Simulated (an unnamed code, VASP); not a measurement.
# TmBi in two plane-wave programs, part 2 of 2

Wanted: the spread between two codes on one cell, functional and k mesh. The cell is taken from a series of runs on this material, whose earlier steps may have relaxed, scaled, displaced or heated it; both programs get it as it stands.

VASP 6.6.1 and the unnamed code.

So far: The starting structure; the unnamed code: zone-centre phonons, PBEsol.

In doubt: a part-filled 4f shell, where there is one, can sit in one of many states (step 2), so energies may not be the lowest and differences between runs may mislead; derivatives with an open 4f shell can jump between states (step 2), which bears on forces and vibrations.

### 3. VASP: zone-centre phonons, PBEsol

Level of this step: PBEsol, spin-polarised from a ferromagnetic start; plane waves and PAW (Tm, Bi_d) (VASP).

The same cell, functional, mesh and smearing now go to VASP, with its own data sets.

Lines of VASP's logs that name or quote its potential files are left out.

The input, INCAR:

```
SYSTEM = TmBi
PREC = Accurate
ENCUT = 600
EDIFF = 1E-08
NELM = 200
ISMEAR = 0
SIGMA = 0.15
LREAL = .FALSE.
ALGO = Normal
GGA = PS
NBANDS = 27
ISPIN = 2
MAGMOM = 1.43 0.03
LASPH = .TRUE.
LMAXMIX = 6
AMIX = 0.2
BMIX = 1E-04
AMIX_MAG = 0.8
BMIX_MAG = 1E-04
LORBIT = 11
LWAVE = .FALSE.
LCHARG = .FALSE.
ISIF = 2
IBRION = 8
GGA_COMPAT = .FALSE.
KPAR = 2
```

The input, POSCAR:

```
TmBi
1.0
    0.0000000000      3.1341225162      3.1341225162
    3.1341225162      0.0000000000      3.1341225162
    3.1341225162      3.1341225162      0.0000000000
Tm Bi
1 1
Direct
    0.5000000000      0.5000000000      0.5000000000
    0.0000000000      0.0000000000      0.0000000000
```

The input, KPOINTS:

```
Automatic mesh
0
Gamma
12 12 12
0 0 0
```

PAW data sets: Tm and Bi_d (PBE family, release 64).

Command:

```sh
> mpirun -np 2 vasp_std
```

Numbers of over 12 decimals in the logs are rounded to 6 here.

Log:

```text
[banner, memory and clock lines left out]
running    2 mpi-ranks, on    1 nodes
 distrk:  each k-point on    1 cores,    2 groups
 distr:  one band on    1 cores,    1 groups

 POSCAR found type information on POSCAR TmBi
 POSCAR found :  2 types and       2 ions
|                                                                             |
|               ----> ADVICE to this user running VASP <----                  |
|                                                                             |
|     You enforced a specific xc type in the INCAR file but a different       |
|     [... a line on the potential file left out ...]
|     I HOPE YOU KNOW WHAT YOU ARE DOING!                                     |
|                                                                             |

 LDA part: xc-table for (Slater+PW92), standard interpolation
 POSCAR, INCAR and KPOINTS ok, starting setup
 FFT: planning ... GRIDC
 FFT: planning ... GRID_SOFT
 FFT: planning ... GRID
 WAVECAR not read
 entering main loop
       N       E                     dE             d eps       ncg     rms          rms(c)
DAV:   1     0.327008286777E+03    0.32701E+03   -0.16491E+04 11042   0.866E+03
DAV:   2     0.485103121606E+02   -0.27850E+03   -0.26883E+03 10154   0.901E+02
DAV:   3    -0.271592161370E+01   -0.51226E+02   -0.49918E+02 10656   0.206E+02
DAV:   4    -0.939877729339E+01   -0.66829E+01   -0.65729E+01 15168   0.652E+01
DAV:   5    -0.101373821547E+02   -0.73860E+00   -0.72691E+00 13181   0.205E+01    0.282E+01
DAV:   6    -0.111488013669E+02   -0.10114E+01   -0.36628E+00 13212   0.609E+01    0.222E+01
DAV:   7    -0.108395020318E+02    0.30930E+00   -0.21389E+01 10773   0.797E+01    0.233E+01
DAV:   8    -0.106542986408E+02    0.18520E+00   -0.38357E-01 13861   0.951E+00    0.159E+01
DAV:   9    -0.102901607688E+02    0.36414E+00   -0.25196E-01 12882   0.183E+01    0.633E+00
DAV:  10    -0.101744010808E+02    0.11576E+00   -0.25127E-01 14092   0.207E+01    0.415E+00
DAV:  11    -0.101956060843E+02   -0.21205E-01   -0.70340E-02 13405   0.384E+00    0.468E+00
DAV:  12    -0.101958126868E+02   -0.20660E-03   -0.12605E-02 14616   0.232E+00    0.412E+00
DAV:  13    -0.101981334898E+02   -0.23208E-02   -0.24243E-03 13810   0.828E-01    0.390E+00
DAV:  14    -0.102108979668E+02   -0.12764E-01   -0.16732E-02 12174   0.300E+00    0.359E+00
[...]
DAV:  27    -0.102023618301E+02   -0.17283E-06   -0.21604E-06 14405   0.339E-02    0.947E-03
DAV:  28    -0.102023621140E+02   -0.28388E-06   -0.60093E-07 13546   0.166E-02    0.464E-03
DAV:  29    -0.102023620378E+02    0.76247E-07   -0.23486E-07 13509   0.193E-02    0.656E-03
DAV:  30    -0.102023619717E+02    0.66033E-07   -0.74279E-08 10050   0.897E-03    0.306E-03
DAV:  31    -0.102023619364E+02    0.35309E-07   -0.62594E-08  6603   0.805E-03    0.229E-03
DAV:  32    -0.102023619760E+02   -0.39599E-07   -0.96291E-09  5437   0.219E-03    0.158E-03
DAV:  33    -0.102023619896E+02   -0.13603E-07   -0.43315E-09  5076   0.363E-03    0.646E-04
DAV:  34    -0.102023619924E+02   -0.27649E-08   -0.45969E-09  5430   0.115E-03
   1 F= -.10202362E+02 E0= -.10139544E+02  d E =-.125636E+00  mag=     1.4925
 Linear response reoptimize wavefunctions to high precision
DAV:   1    -0.102023619937E+02   -0.13297E-08   -0.66612E-09  8070   0.113E-03
DAV:   2    -0.102023619938E+02   -0.10459E-09   -0.10800E-09  5075   0.420E-04
DAV:   3    -0.102023619939E+02   -0.88221E-10   -0.66308E-10  4959   0.423E-04
 Linear response DOF=           2
 Linear response progress:
  Degree of freedom:   1/  2
       N       E                     dE             d eps       ncg     rms          rms(c)
RMM:   1    -0.778970441828E+00   -0.77897E+00   -0.26874E+01 19365   0.319E+02
RMM:   2    -0.787855323178E+00   -0.88849E-02   -0.75948E-01 38637   0.588E+00    0.516E-01
RMM:   3    -0.783142078296E+00    0.47132E-02   -0.68306E-02 40290   0.159E+00    0.223E-01
RMM:   4    -0.782984090370E+00    0.15799E-03   -0.19713E-02 42830   0.725E-01    0.123E-01
RMM:   5    -0.784241268082E+00   -0.12572E-02   -0.89852E-03 45212   0.477E-01    0.551E-02
RMM:   6    -0.784947346408E+00   -0.70608E-03   -0.50457E-03 44263   0.343E-01    0.703E-02
RMM:   7    -0.785345276139E+00   -0.39793E-03   -0.30263E-03 44433   0.267E-01    0.466E-02
RMM:   8    -0.785649056124E+00   -0.30378E-03   -0.23786E-03 49523   0.194E-01    0.499E-02
RMM:   9    -0.785695175993E+00   -0.46120E-04   -0.16583E-03 48603   0.160E-01    0.507E-02
RMM:  10    -0.785700919527E+00   -0.57435E-05   -0.14808E-03 49484   0.135E-01    0.760E-02
RMM:  11    -0.786087859368E+00   -0.38694E-03   -0.11245E-03 46561   0.131E-01    0.259E-02
RMM:  12    -0.786131852338E+00   -0.43993E-04   -0.10141E-03 49339   0.110E-01    0.145E-02
RMM:  13    -0.786165803136E+00   -0.33951E-04   -0.84613E-04 49892   0.990E-02    0.142E-02
RMM:  14    -0.786208648959E+00   -0.42846E-04   -0.81829E-04 48358   0.919E-02    0.918E-03
RMM:  15    -0.786217602378E+00   -0.89534E-05   -0.71981E-04 49059   0.854E-02    0.116E-02
RMM:  16    -0.786226021361E+00   -0.84190E-05   -0.70967E-04 49890   0.804E-02    0.135E-02
RMM:  17    -0.786218675097E+00    0.73463E-05   -0.63383E-04 49488   0.771E-02    0.162E-02
RMM:  18    -0.786219908340E+00   -0.12332E-05   -0.66701E-04 49455   0.747E-02    0.175E-02
RMM:  19    -0.786224205428E+00   -0.42971E-05   -0.62063E-04 46723   0.742E-02    0.181E-02
RMM:  20    -0.786227677724E+00   -0.34723E-05   -0.64111E-04 47218   0.727E-02    0.185E-02
 first order change of Fermi-energy  -0.50509E-03
 force on displaced ion       1 direction 1 :  -7.003   0.000   0.000
 Linear response progress:
  Degree of freedom:   2/  2
       N       E                     dE             d eps       ncg     rms          rms(c)
RMM:   1    -0.317586479309E+00   -0.31759E+00    0.48122E-01 22585   0.130E+01
RMM:   2    -0.337738271154E+00   -0.20152E-01   -0.11774E-01 43791   0.207E+00    0.955E-02
RMM:   3    -0.337174060928E+00    0.56421E-03   -0.95440E-03 44269   0.600E-01    0.722E-02
RMM:   4    -0.337393698312E+00   -0.21964E-03   -0.26826E-03 45902   0.272E-01    0.563E-02
RMM:   5    -0.337763582052E+00   -0.36988E-03   -0.71580E-04 42759   0.168E-01    0.600E-02
RMM:   6    -0.337885222666E+00   -0.12164E-03   -0.25228E-04 43111   0.128E-01    0.279E-02
RMM:   7    -0.337973546755E+00   -0.88324E-04   -0.13028E-04 45536   0.687E-02    0.106E-02
RMM:   8    -0.338023283492E+00   -0.49737E-04   -0.58674E-05 48213   0.449E-02    0.811E-03
RMM:   9    -0.338034210131E+00   -0.10927E-04   -0.26417E-05 49388   0.321E-02    0.724E-03
RMM:  10    -0.338027177861E+00    0.70323E-05   -0.13688E-05 49276   0.247E-02    0.564E-03
RMM:  11    -0.338021035670E+00    0.61422E-05   -0.64879E-06 48729   0.217E-02    0.337E-03
RMM:  12    -0.338022858751E+00   -0.18231E-05   -0.30675E-06 48426   0.192E-02    0.323E-03
RMM:  13    -0.338023175806E+00   -0.31705E-06   -0.15919E-06 48282   0.181E-02    0.297E-03
RMM:  14    -0.338021336198E+00    0.18396E-05   -0.25320E-06 46629   0.177E-02    0.334E-03
 first order change of Fermi-energy  -0.38804E-04
 force on displaced ion       2 direction 1 :  -4.649   0.000   0.000
 Linear response finished
```

Hardware: 2 MPI ranks of Intel Xeon at 2.80GHz (Skylake/Cascade Lake), shared host.

From OUTCAR (step 3):

```text
ion  position               nearest neighbor table
   1  0.500  0.500  0.500-   2 3.13   2 3.13   2 3.13   2 3.13   2 3.13   2 3.13
   2  0.000  0.000  0.000-   1 3.13   1 3.13   1 3.13   1 3.13   1 3.13   1 3.13

  LATTYP: Found a face centered cubic cell.
 ALAT       =     6.2682450324

 Subroutine GETGRP returns: Found 48 space group operations
 (whereof 48 operations were pure point group operations)

The static configuration has the point symmetry O_h .

 Found     72 irreducible k-points:

   k-points           NKPTS =     72   k-points in BZ     NKDIM =     72   number of bands    NBANDS=     27

   dimension x,y,z NGX =    36 NGY =   36 NGZ =   36
   dimension x,y,z NGXF=    72 NGYF=   72 NGZF=   72

   ENCUT  =  600.0 eV  44.10 Ry    6.64 a.u.   8.85  8.85  8.85*2*pi/ulx,y,z

   NELECT =      38.0000    total number of electrons

 k-points in reciprocal lattice and weights: Automatic mesh
   0.00000000  0.00000000  0.00000000       0.001
   0.08333333  0.00000000  0.00000000       0.005
   0.16666667  0.00000000  0.00000000       0.005
   0.25000000  0.00000000  0.00000000       0.005
   0.33333333  0.00000000  0.00000000       0.005
   0.41666667  0.00000000  0.00000000       0.005
   0.50000000  0.00000000  0.00000000       0.002
   0.08333333  0.08333333  0.00000000       0.003
   0.16666667  0.08333333  0.00000000       0.014
[...]
-0.33333333  0.50000000  0.16666667       0.007
  -0.25000000  0.50000000  0.25000000       0.003

 average (electrostatic) potential at core
       1 -33.8159       2-105.2850

  Total       -0.0121064     -0.0121064     -0.0121064      0.0000000     -0.0000000      0.0000000
  in kB       -0.3150265     -0.3150265     -0.3150265      0.0000000     -0.0000000      0.0000000
  external PRESSURE =      -0.3150265 kB  Pullay stress =       0.0000000 kB

  energy-cutoff  :      600.00
  volume of cell :       61.57
      direct lattice vectors                 reciprocal lattice vectors
     0.000000000  3.134122516  3.134122516    -0.159534287  0.159534287  0.159534287
     3.134122516  0.000000000  3.134122516     0.159534287 -0.159534287  0.159534287
     3.134122516  3.134122516  0.000000000     0.159534287  0.159534287 -0.159534287

 POSITION                                       TOTAL-FORCE (eV/Angst)
 -----------------------------------------------------------------------------------
      3.13412      3.13412      3.13412         0.000000     -0.000000      0.000000
      0.00000      0.00000      0.00000        -0.000000      0.000000     -0.000000
 -----------------------------------------------------------------------------------
    total drift:                                0.000000      0.000000      0.000000

 Eigenvectors and eigenvalues of the dynamical matrix
 ----------------------------------------------------

   1 f  =    3.964542 THz    24.909952 2PiTHz  132.242887 cm-1    16.396021 meV
             X         Y         Z           dx          dy          dz
      3.134123  3.134123  3.134123     0.804951   -0.000000   -0.000000
      0.000000  0.000000  0.000000    -0.593342   -0.000000    0.000000

   2 f  =    3.964542 THz    24.909952 2PiTHz  132.242887 cm-1    16.396021 meV
             X         Y         Z           dx          dy          dz
      3.134123  3.134123  3.134123    -0.000000   -0.804951    0.000000
      0.000000  0.000000  0.000000     0.000000    0.593342    0.000000

   3 f  =    3.964542 THz    24.909952 2PiTHz  132.242887 cm-1    16.396021 meV
             X         Y         Z           dx          dy          dz
      3.134123  3.134123  3.134123     0.000000    0.000000    0.804951
      0.000000  0.000000  0.000000     0.000000    0.000000   -0.593342

   4 f/i=    0.386195 THz     2.426536 2PiTHz   12.882088 cm-1     1.597175 meV
             X         Y         Z           dx          dy          dz
      3.134123  3.134123  3.134123    -0.065962   -0.585764   -0.067706
      0.000000  0.000000  0.000000    -0.089486   -0.794670   -0.091853

   5 f/i=    0.386195 THz     2.426536 2PiTHz   12.882088 cm-1     1.597175 meV
             X         Y         Z           dx          dy          dz
      3.134123  3.134123  3.134123     0.408756   -0.094526    0.419568
      0.000000  0.000000  0.000000     0.554535   -0.128237    0.569203

   6 f/i=    0.386195 THz     2.426536 2PiTHz   12.882088 cm-1     1.597175 meV
             X         Y         Z           dx          dy          dz
      3.134123  3.134123  3.134123     0.424996    0.000000   -0.414044
      0.000000  0.000000  0.000000     0.576567    0.000000   -0.561709

 ELASTIC MODULI CONTR FROM IONIC RELAXATION (kBar)
 Direction    XX          YY          ZZ          XY          YZ          ZX
 --------------------------------------------------------------------------------
 XX           0.0000      0.0000      0.0000      0.0000      0.0000      0.0000
 YY           0.0000      0.0000      0.0000      0.0000      0.0000      0.0000
 ZZ           0.0000      0.0000      0.0000      0.0000      0.0000      0.0000
 XY           0.0000      0.0000      0.0000      0.0000      0.0000      0.0000
 YZ           0.0000      0.0000      0.0000      0.0000      0.0000      0.0000
 ZX           0.0000      0.0000      0.0000      0.0000      0.0000      0.0000
 --------------------------------------------------------------------------------

 magnetization (x)
# of ion       s       p       d       f       tot
--------------------------------------------------
    1        0.003  -0.013   0.020   1.402   1.412
    2        0.000   0.019   0.001   0.000   0.020
--------------------------------------------------
tot          0.004   0.007   0.021   1.402   1.433
```

The cell holds one magnetic atom, so no antiferromagnetic order fits into it. Without U or exact exchange, f electrons of an open shell come out too delocalised. The PAW data sets were made with PBE, which is usual practice but a small mismatch for other functionals.

### 4. Comparison

Known differences besides the potentials themselves: VASP starts from the moments at which the unnamed code ended; VASP's run holds the zone centre alone; the cutoff is 420 eV in the unnamed code and 600 eV in VASP; the unnamed code makes its cores anew for this functional, VASP keeps those of its PBE data sets. Total energies have different zeros and are not compared.

Both answers:

```
                  quantity  unnamed  VASP  difference
optical mode 1 to 3 (cm⁻¹)   115.3  132.2    -12.80 %
```

Modes are paired by rising frequency, not by their patterns, so a pair may set unlike modes beside each other; they are those without the splitting of longitudinal modes. Moments aren't recorded for both runs of this pair, so they may hold unlike magnetic states.

### 5. Summary of results

```
r.m.s. difference of the optical zone-centre modes, each program's sorted by frequency (zone-centre phonons, PBEsol) : 17 cm⁻¹
difference in optical mode 1 to 3 (zone-centre phonons, PBEsol)                                                      : -12.8 %
```

The r.m.s. difference of the optical zone-centre modes, each program's sorted by frequency is 17 cm⁻¹ (zone-centre phonons, PBEsol). Among the rows given in per cent, the largest difference of the zone-centre phonons, PBEsol pair is in optical mode 1 to 3, -12.8 %. What causes the difference of the zone-centre phonons, PBEsol pair stays open here. How closely two codes agree says nothing of how well the functional describes the real material.

[Lines on the potential files, build, host, timing and source positions are cut from VASP's logs without a mark.]

[Logs are printed without paths, hosts, clocks, repeated set-up lines and the standing remarks that a program may print on its own settings, such as how far it seeks lower states.]

[Hosts, paths, dates, database ids (printed as entryN), source tags and the programs' standing remarks are cut or masked in the printed files.]

[VASP runs that did not converge can be left out without a line of their own.]
